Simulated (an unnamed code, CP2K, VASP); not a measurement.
## Ga2Cu: programs and potentials compared

```
Ga Cu
1.0
     2.83000    0.00000    0.00000
     0.00000    2.83000    0.00000
     0.00000    0.00000    5.83900
Ga Cu
2 1
Cartesian
  1.4150 1.4150 4.1165
  1.4150 1.4150 1.7225
  0.0000 0.0000 0.0000
```

Alike in all runs: task single point; functional LDA; k mesh 9 × 9 × 5; occupations gaussian, width 0.1 eV; no spin polarisation; no spin-orbit coupling. LDA stands for any of its common fits. Pressure is positive in compression and, in plane waves, holds the error of the finite cutoff, which the unnamed code's Pulay term estimates and takes out.

```tsv
program and potentials	plane-wave cutoff (eV)	notes	pressure (GPa)	largest force (eV/Å)
unnamed code, unnamed-code PAW	420	potentials made for PBE, which the unnamed code adapts in part; 15 valence electrons an atom on average	?	?
VASP, LDA PAW files Cu_pv, Ga_d, 520 eV	520	14.33 valence electrons an atom on average	-7.43	1.030
CP2K, GTH_POTENTIALS Ga GTH-PADE-q13, Cu GTH-PADE-q11; TZVP-MOLOPT-PBE-GTH basis	-	atomic basis; 12.33 valence electrons an atom on average	-6.34	0.951
```

Question: Estimate from the other rows what the run with the unnamed code, unnamed-code PAW gave.

Answer: Pressure -7.11 GPa; largest force 1.032 eV/Å. Its pressure holds a Pulay term of +0.05 GPa. The other rows, which needn't bracket it: pressure -7.43 to -6.34; largest force 0.951 to 1.030.

Cost of the runs:

|  | unnamed code | VASP | CP2K |
| --- | --- | --- | --- |
| wall time | 2.6 s | - | - |
| run on | 1 thread | 1 core | 1 thread |
| processor | Intel Xeon at 2.3 GHz | AMD EPYC 9R45 (Zen 5) | Arm Neoverse V2 |
| launch command | `dft run input.yaml --threads 1 --pin off --max-ram 3584MiB --backend cpu --events-out ev --progress --plain --runs-dir out` | `mpirun -np 1 vasp_std > vasp.out` | `OMP_NUM_THREADS=1 cp2k.psmp -i ga2cu_scf.inp -o ga2cu_scf.out` |

Each time is that of a single run on a host shared with other jobs, which can slow it. A run may also have computed things that aren't shown. The unnamed code was a development build.
